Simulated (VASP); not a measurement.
# Cr2B (I4/mcm) in VASP: notebook, part 2 of 2

VASP 6.6.1. The steps go on from the part before.

## 3. Relaxation of cell and atoms, PBEsol, target pressure 4 GPa, at which the enthalpy is minimised

This run uses another cell than the first one, of 9.01 Å³/atom.

Contents of INCAR:

```
SYSTEM = Cr2B
PREC = Accurate
ENCUT = 500
EDIFF = 1E-7
ISMEAR = 0
SIGMA = 0.1
LREAL = .FALSE.
LASPH = .TRUE.
NELM = 120
ALGO = Normal
ISIF = 3
LWAVE = .FALSE.
LCHARG = .FALSE.
GGA = PS
IBRION = 2
NSW = 70
EDIFFG = -0.008
PSTRESS = 40.0
GGA_COMPAT = .FALSE.
NELMIN = 4
```

Contents of KPOINTS:

```
regular mesh
0
G
  12 12 12
  0 0 0
```

Contents of POSCAR:

```
Cr2B
1.0
   -2.5321811474      2.5321811474      2.1083727838
    2.5321811474     -2.5321811474      2.1083727838
    2.5321811474      2.5321811474     -2.1083727838
Cr B
4 2
Direct
    0.6653654253      0.1653654253      0.8307308505
    0.1653654253      0.3346345747      0.5000000000
    0.3346345747      0.8346345747      0.1692691495
    0.8346345747      0.6653654253      0.5000000000
    0.2500000000      0.2500000000      0.0000000000
    0.7500000000      0.7500000000      0.0000000000
```

Potentials or basis: VASP PAW PBE potentials, release 64 (Cr_pv, B).

Run with:

```bash
> cat potpaw_PBE.64/Cr_pv/POTCAR potpaw_PBE.64/B/POTCAR > POTCAR
> mpirun -np 1 vasp_std > vasp.out
```

OUTCAR:

```text
SYSTEM = Cr2B
   PREC = Accurate
   ENCUT = 500
   EDIFF = 1E-7
   ISMEAR = 0
   LREAL = .FALSE.
   LASPH = .TRUE.
   NELM = 120
   ISIF = 3
   GGA = PS
   IBRION = 2
   NSW = 70
   EDIFFG = -0.008
   PSTRESS = 40.0
   NELMIN = 4

 ion  position               nearest neighbor table
   1  0.665  0.165  0.831-   5 2.16   6 2.16   5 2.16   6 2.16   3 2.37   3 2.43   3 2.43   4 2.67
                             2 2.67   2 2.67   4 2.67   4 2.69   2 2.69   2 2.69   4 2.69
   2  0.165  0.335  0.500-   6 2.16   5 2.16   5 2.16   6 2.16   4 2.37   4 2.43   4 2.43   1 2.67
                             3 2.67   3 2.67   1 2.67   1 2.69   3 2.69   1 2.69   3 2.69
   3  0.335  0.835  0.169-   5 2.16   6 2.16   5 2.16   6 2.16   1 2.37   1 2.43   1 2.43   4 2.67
                             2 2.67   4 2.67   2 2.67   4 2.69   2 2.69   4 2.69   2 2.69
   4  0.835  0.665  0.500-   5 2.16   6 2.16   6 2.16   5 2.16   2 2.37   2 2.43   2 2.43   3 2.67
                             1 2.67   1 2.67   3 2.67   3 2.69   1 2.69   1 2.69   3 2.69
   5  0.250  0.250  0.000-   6 2.11   6 2.11   1 2.16   3 2.16   2 2.16   4 2.16   2 2.16   4 2.16
                             3 2.16   1 2.16
   6  0.750  0.750  0.000-   5 2.11   5 2.11   1 2.16   3 2.16   4 2.16   4 2.16   2 2.16   2 2.16
                             1 2.16   3 2.16

  LATTYP: Found a body centered tetragonal cell.
 ALAT       =     5.0643622948
 C/A-ratio  =     0.8326311038

  Lattice vectors:

 A1 = (  -2.5321811474,   2.5321811474,   2.1083727838)
[... 191 lines left out ...]

  FORCE on cell =-STRESS in cart. coord.  units (eV):
  Direction    XX          YY          ZZ          XY          YZ          ZX
  --------------------------------------------------------------------------------------
  -------------------------------------------------------------------------------------
  Total        1.2379300      1.2379300      1.2250527      0.0000000      0.0000000      0.0000000
  in kB       36.6783462     36.6783462     36.2968065      0.0000000      0.0000000      0.0000000
  external PRESSURE =      -3.4488337 kB  Pullay stress =      40.0000000 kB
[... 113 lines left out ...]
--------------------------------------- Ionic step        4  -------------------------------------------

 number of electron      53.9999970 magnetization

 Free energy of the ion-electron system (eV)
  ---------------------------------------------------
  ext. energy  EPLUGINS =         0.00000000
  ---------------------------------------------------
  free energy    TOTEN  =       -57.57187760 eV

  energy without entropy =      -57.54631616  energy(sigma->0) =      -57.55909688

 E-fermi :  11.2210     XC(G=0): -14.0702

 val. band max:       11.2206375860   @ k =   0.4167   0.3333  -0.0000
 cond. band min:      11.2216863991   @ k =  -0.2500  -0.2500   0.2500
 fundamental gap:      0.0010488131
 Fermi energy:        11.2210454216

 k-point     1 :       0.0000    0.0000    0.0000
  band No.  band energies     occupation
      1     -31.9363      2.00000
      2     -31.8924      2.00000
      3     -31.8924      2.00000
      4     -31.8749      2.00000
      5     -31.8749      2.00000
      6     -31.7954      2.00000
[... 829 lines left out ...]
     31      12.5901      0.00000
     32      12.8672      0.00000

 [... further k-points ...]
[... 5 lines left out ...]
  --------------------------------------------------------------------------------------
  -------------------------------------------------------------------------------------
  Total        1.3452119      1.3452119      1.3525291      0.0000000      0.0000000      0.0000000
  in kB       39.9009457     39.9009457     40.1179825      0.0000000      0.0000000      0.0000000
  external PRESSURE =      -0.0267087 kB  Pullay stress =      40.0000000 kB
[... 25 lines left out ...]
  energy  without entropy=      -57.5463161633  energy(sigma->0) =      -57.55909688

  enthalpy is  TOTEN    =       -56.2233261743 eV   P V=        1.3485514288

 reached required accuracy - stopping structural energy minimisation
```

It took 18 min on 1 thread of Oxide Virtual Turin-like, shared host; peak memory 0.3 GiB.

Results:

| Quantity | Value |
| --- | --- |
| Free energy | -57.5719 eV |
| Relaxed volume | 9.00 Å³/atom |
| Relaxed cell | a = 4.154 Å, b = 4.154 Å, c = 4.154 Å, α = 104.91°, β = 104.91°, γ = 119.03° |
| Space group after relaxing (to 0.1 Å) | I4/mcm (No. 140) |
| Energy change on relaxing (the run minimises the enthalpy) | +0.2 meV/atom |
| Ionic steps | 4 |
| Pressure after relaxing | 4.0 GPa |
| Band gap on the k mesh | zero (bands 27 and 28 overlap by 0.59 eV) |

Forces in eV/Å, atoms in the order of the input:
```
Cr   0.002  0.002  0.000
Cr  -0.002  0.002  0.000
Cr  -0.002 -0.002  0.000
Cr   0.002 -0.002  0.000
B    0.000  0.000  0.000
B    0.000  0.000  0.000
```

The path:
| step | energy change (eV) | largest force (eV/Å) | pressure (GPa) | volume (Å³) |
| --- | --- | --- | --- | --- |
| 1 | 0.0000 | 0.0336 | 3.66 | 54.08 |
| 2 | 0.0038 | 0.0107 | 4.57 | 53.92 |
| 3 | 0.0019 | 0.0218 | 4.14 | 53.99 |
| 4 | 0.0013 | 0.0022 | 4.00 | 54.02 |

Final structure:
```
Cr B
1.0
    -2.53135    2.53135    2.10743
     2.53135   -2.53135    2.10743
     2.53135    2.53135   -2.10743
Cr B
4 2
Cartesian
  0.8356 3.3670 0.0000
  1.6957 0.8356 0.0000
  1.6957 -0.8356 2.1074
  0.8356 1.6957 2.1074
  0.0000 0.0000 1.0537
  0.0000 0.0000 3.1612
```

Caveat: the cell is relaxed towards a set pressure, so the run minimises the enthalpy, not the energy; the PAW data sets were made with another functional, which shifts forces and pressure a little; the run has no spin polarisation. Spin polarisation is off, so any magnetic state and its effect on volume and gap are missing.

## 4. Relaxation of cell and atoms, PBEsol, target pressure 1 GPa, at which the enthalpy is minimised

This run uses another cell than the first one, of 9.04 Å³/atom.

INCAR, as its differences from that of step 3:

```diff
@@ -17,3 +17,3 @@
 EDIFFG = -0.008
-PSTRESS = 40.0
+PSTRESS = 10.0
 GGA_COMPAT = .FALSE.
```

Contents of KPOINTS:

```
Automatic mesh
0
G
  12 12 12
  0 0 0
```

Contents of POSCAR:

```
Cr2B
1.0
   -2.5343978935      2.5343978935      2.1101827787
    2.5343978935     -2.5343978935      2.1101827787
    2.5343978935      2.5343978935     -2.1101827787
Cr B
4 2
Direct
    0.6653880389      0.1653880389      0.8307760778
    0.1653880389      0.3346119611      0.5000000000
    0.3346119611      0.8346119611      0.1692239222
    0.8346119611      0.6653880389      0.5000000000
    0.2500000000      0.2500000000      0.0000000000
    0.7500000000      0.7500000000      0.0000000000
```

Run with:

```bash
> cat potpaw_PBE.64/Cr_pv/POTCAR potpaw_PBE.64/B/POTCAR > POTCAR
> mpirun -np 1 vasp_std > vasp.out
```

Run time: 18 min. Hardware: 1 thread of Oxide Virtual Turin-like, shared host; peak memory 0.29 GiB.

The run converged. Its results:

```
Free energy                                                : -57.5797 eV
Relaxed volume                                             : 9.08 Å³/atom
Relaxed cell                                               : a = 4.167 Å, b = 4.167 Å, c = 4.167 Å, α = 104.92°, β = 104.92°, γ = 119.03°
Space group after relaxing (to 0.1 Å)                      : I4/mcm (No. 140)
Energy change on relaxing (the run minimises the enthalpy) : -0.6 meV/atom
Ionic steps                                                : 5
Pressure after relaxing                                    : 1.0 GPa
Largest force after relaxing                               : 0.004 eV/Å
Band gap on the k mesh                                     : zero (bands 27 and 28 overlap by 0.58 eV)
```

Forces in eV/Å, atoms in the order of the input:
```
Cr  -0.003 -0.003  0.000
Cr   0.003 -0.003  0.000
Cr   0.003  0.003  0.000
Cr  -0.003  0.003  0.000
B    0.000  0.000  0.000
B    0.000  0.000  0.000
```

The path:
```csv
step,energy change (eV),largest force (eV/Å),pressure (GPa),volume (Å³)
1,0.0000,0.0312,2.80,54.22
2,-0.0020,0.0221,-1.94,55.01
3,-0.0036,0.0106,0.98,54.52
4,-0.0035,0.0113,1.03,54.51
5,-0.0035,0.0037,1.02,54.51
```

Final structure:
```
Cr B
1.0
    -2.53893    2.53893    2.11394
     2.53893   -2.53893    2.11394
     2.53893    2.53893   -2.11394
Cr B
4 2
Direct
  0.66525 0.16525 0.83050
  0.16525 0.33475 0.50000
  0.33475 0.83475 0.16950
  0.83475 0.66525 0.50000
  0.25000 0.25000 0.00000
  0.75000 0.75000 0.00000
```

Levels at points of the mesh, in eV from the Fermi level:
```tsv
k point	band 23	band 24	band 25	band 26	band 27	band 28	band 29	band 30	band 31	band 32
(0.00, 0.00, 0.00)	-2.63	-2.01	-0.72	-0.44	-0.12	0.25	0.25	0.77	1.34	1.34
(0.50, 0.00, 0.00)	-2.03	-2.03	-1.16	-1.16	0.19	0.19	1.17	1.17	1.45	1.45
(0.50, 0.50, 0.00)	-2.22	-1.63	-0.62	-0.50	-0.32	0.25	0.27	0.59	1.41	1.87
(0.50, 0.50, 0.50)	-1.36	-1.23	-1.23	-1.12	-0.54	-0.11	0.30	0.30	1.12	1.76
```

Caveat: the cell is relaxed towards a set pressure, so the run minimises the enthalpy, not the energy; the PAW data sets were made with another functional, which shifts forces and pressure a little; the run has no spin polarisation.

## 5. Relaxation of cell and atoms, PBEsol

This run uses another cell than the first one, of 9.12 Å³/atom.

Contents of INCAR:

```
SYSTEM = Cr2B
PREC     = Accurate       ! precision mode
ENCUT    = 500            ! plane-wave cutoff, eV
EDIFF    = 1E-7           ! SCF threshold, eV
ISMEAR   = 0              ! smearing method
SIGMA    = 0.1            ! smearing width, eV
LREAL    = .FALSE.        ! projectors in reciprocal space
LASPH    = .TRUE.         ! aspherical terms in the spheres
NELM     = 120            ! most SCF steps
ALGO     = Normal         ! electronic algorithm
ISIF     = 3              ! what is computed and relaxed
LWAVE    = .FALSE.        ! write WAVECAR
LCHARG   = .FALSE.        ! write CHGCAR
GGA      = PS             ! functional
IBRION   = 2              ! ionic algorithm
NSW      = 100            ! ionic steps
EDIFFG   = -0.005         ! ionic threshold
GGA_COMPAT= .FALSE.      
NELMIN   = 4
```

KPOINTS is that of step 4.

Contents of POSCAR:

```
Cr2B
1.0
   -2.5422131360      2.5422131360      2.1178166191
    2.5422131360     -2.5422131360      2.1178166191
    2.5422131360      2.5422131360     -2.1178166191
Cr B
4 2
Direct
    0.6655944407      0.1655944407      0.8311888815
    0.1655944407      0.3344055593      0.5000000000
    0.3344055593      0.8344055593      0.1688111185
    0.8344055593      0.6655944407      0.5000000000
    0.2500000000      0.2500000000      0.0000000000
    0.7500000000      0.7500000000      0.0000000000
```

Run with:

```bash
> cat potpaw_PBE.64/Cr_pv/POTCAR potpaw_PBE.64/B/POTCAR > POTCAR
> mpirun -np 1 vasp_std > vasp.out
```

Run time: 22 min. Hardware: 1 thread of Oxide Virtual Turin-like, shared host; peak memory 0.29 GiB.

Results (log left out):

```yaml
Free_energy: -57.5810 eV
Relaxed_volume: 9.12 Å³/atom
Relaxed_cell: a = 4.171 Å, b = 4.171 Å, c = 4.171 Å, α = 104.91°, β = 104.91°, γ = 119.03°
Space_group_after_relaxing_to_0.1_Å: I4/mcm (No. 140)
Energy_gained_by_relaxing: 0.0 meV/atom
Ionic_steps: 4
Pressure_after_relaxing: -0.1 GPa
Largest_force_after_relaxing: 0.004 eV/Å
Band_gap_on_the_k_mesh: zero (bands 27 and 28 overlap by 0.58 eV)
```

Forces on the atoms (eV/Å):
```
Cr   0.003  0.003  0.000
Cr  -0.003  0.003  0.000
Cr  -0.003 -0.003  0.000
Cr   0.003 -0.003  0.000
B    0.000  0.000  0.000
B    0.000  0.000  0.000
```

Step by step:
| step | energy change (eV) | largest force (eV/Å) | pressure (GPa) | volume (Å³) |
| --- | --- | --- | --- | --- |
| 1 | 0.0000 | 0.0372 | -0.32 | 54.75 |
| 2 | -0.0001 | 0.0120 | 0.49 | 54.60 |
| 3 | -0.0002 | 0.0220 | 0.18 | 54.66 |
| 4 | -0.0002 | 0.0044 | -0.06 | 54.69 |

Final structure:
```xyz
6
Lattice="-2.5419 2.5419 2.1162 2.5419 -2.5419 2.1162 2.5419 2.5419 -2.1162" Properties=species:S:1:pos:R:3 pbc="T T T"
Cr    0.8400    3.3819    0.0000
Cr    1.7019    0.8400    0.0000
Cr    1.7019   -0.8400    2.1162
Cr    0.8400    1.7019    2.1162
B     2.5419    2.5419   -1.0581
B     2.5419    2.5419    1.0581
```

Levels at points of the mesh, in eV from the Fermi level:
| k point | band 24 | band 25 | band 26 | band 27 | band 28 | band 29 | band 30 | band 31 |
| --- | --- | --- | --- | --- | --- | --- | --- | --- |
| (0.00, 0.00, 0.00) | -2.00 | -0.72 | -0.43 | -0.12 | 0.25 | 0.25 | 0.76 | 1.34 |
| (0.50, 0.00, 0.00) | -2.02 | -1.16 | -1.16 | 0.19 | 0.19 | 1.17 | 1.17 | 1.44 |
| (0.50, 0.50, 0.00) | -1.62 | -0.62 | -0.49 | -0.32 | 0.25 | 0.27 | 0.59 | 1.40 |
| (0.50, 0.50, 0.50) | -1.22 | -1.22 | -1.12 | -0.53 | -0.11 | 0.30 | 0.30 | 1.11 |

Caveat: the PAW data sets were made with another functional, which shifts forces and pressure a little; the run has no spin polarisation. Spin polarisation is off, so any magnetic state and its effect on volume and gap are missing.

## 6. The runs side by side

| cell | gap on the mesh (eV) | pressure (GPa) |
| --- | --- | --- |
| relaxed to 12 GPa from a = 4.123 Å, angles 104.9, 104.9, 119.0°, 6 atoms, atomic positions A | none | 12.0 |
| relaxed to 4 GPa from a = 4.156 Å, angles 104.9, 104.9, 119.0°, 6 atoms, atomic positions B | none | 4.0 |
| relaxed to 1 GPa from a = 4.159 Å, angles 104.9, 104.9, 119.0°, 6 atoms, atomic positions B | none | 1.0 |
| relaxed from a = 4.173 Å, angles 104.9, 104.9, 119.0°, 6 atoms, atomic positions C | none | -0.1 |

Alike in all rows: task relaxation of cell and atoms; level PBEsol; potentials or basis VASP PAW PBE potentials, release 64 (Cr_pv, B); no spin polarisation; k mesh 12 × 12 × 12; cutoff (eV) 500; smearing gaussian 0.1 eV.

Caveats: the PAW data sets were made with another functional, which shifts forces and pressure a little; the run has no spin polarisation; the cell is relaxed towards a set pressure, so the run minimises the enthalpy, not the energy (at least some runs).

Total energies depend on the potentials used, so only differences within one code and one set of settings carry meaning.
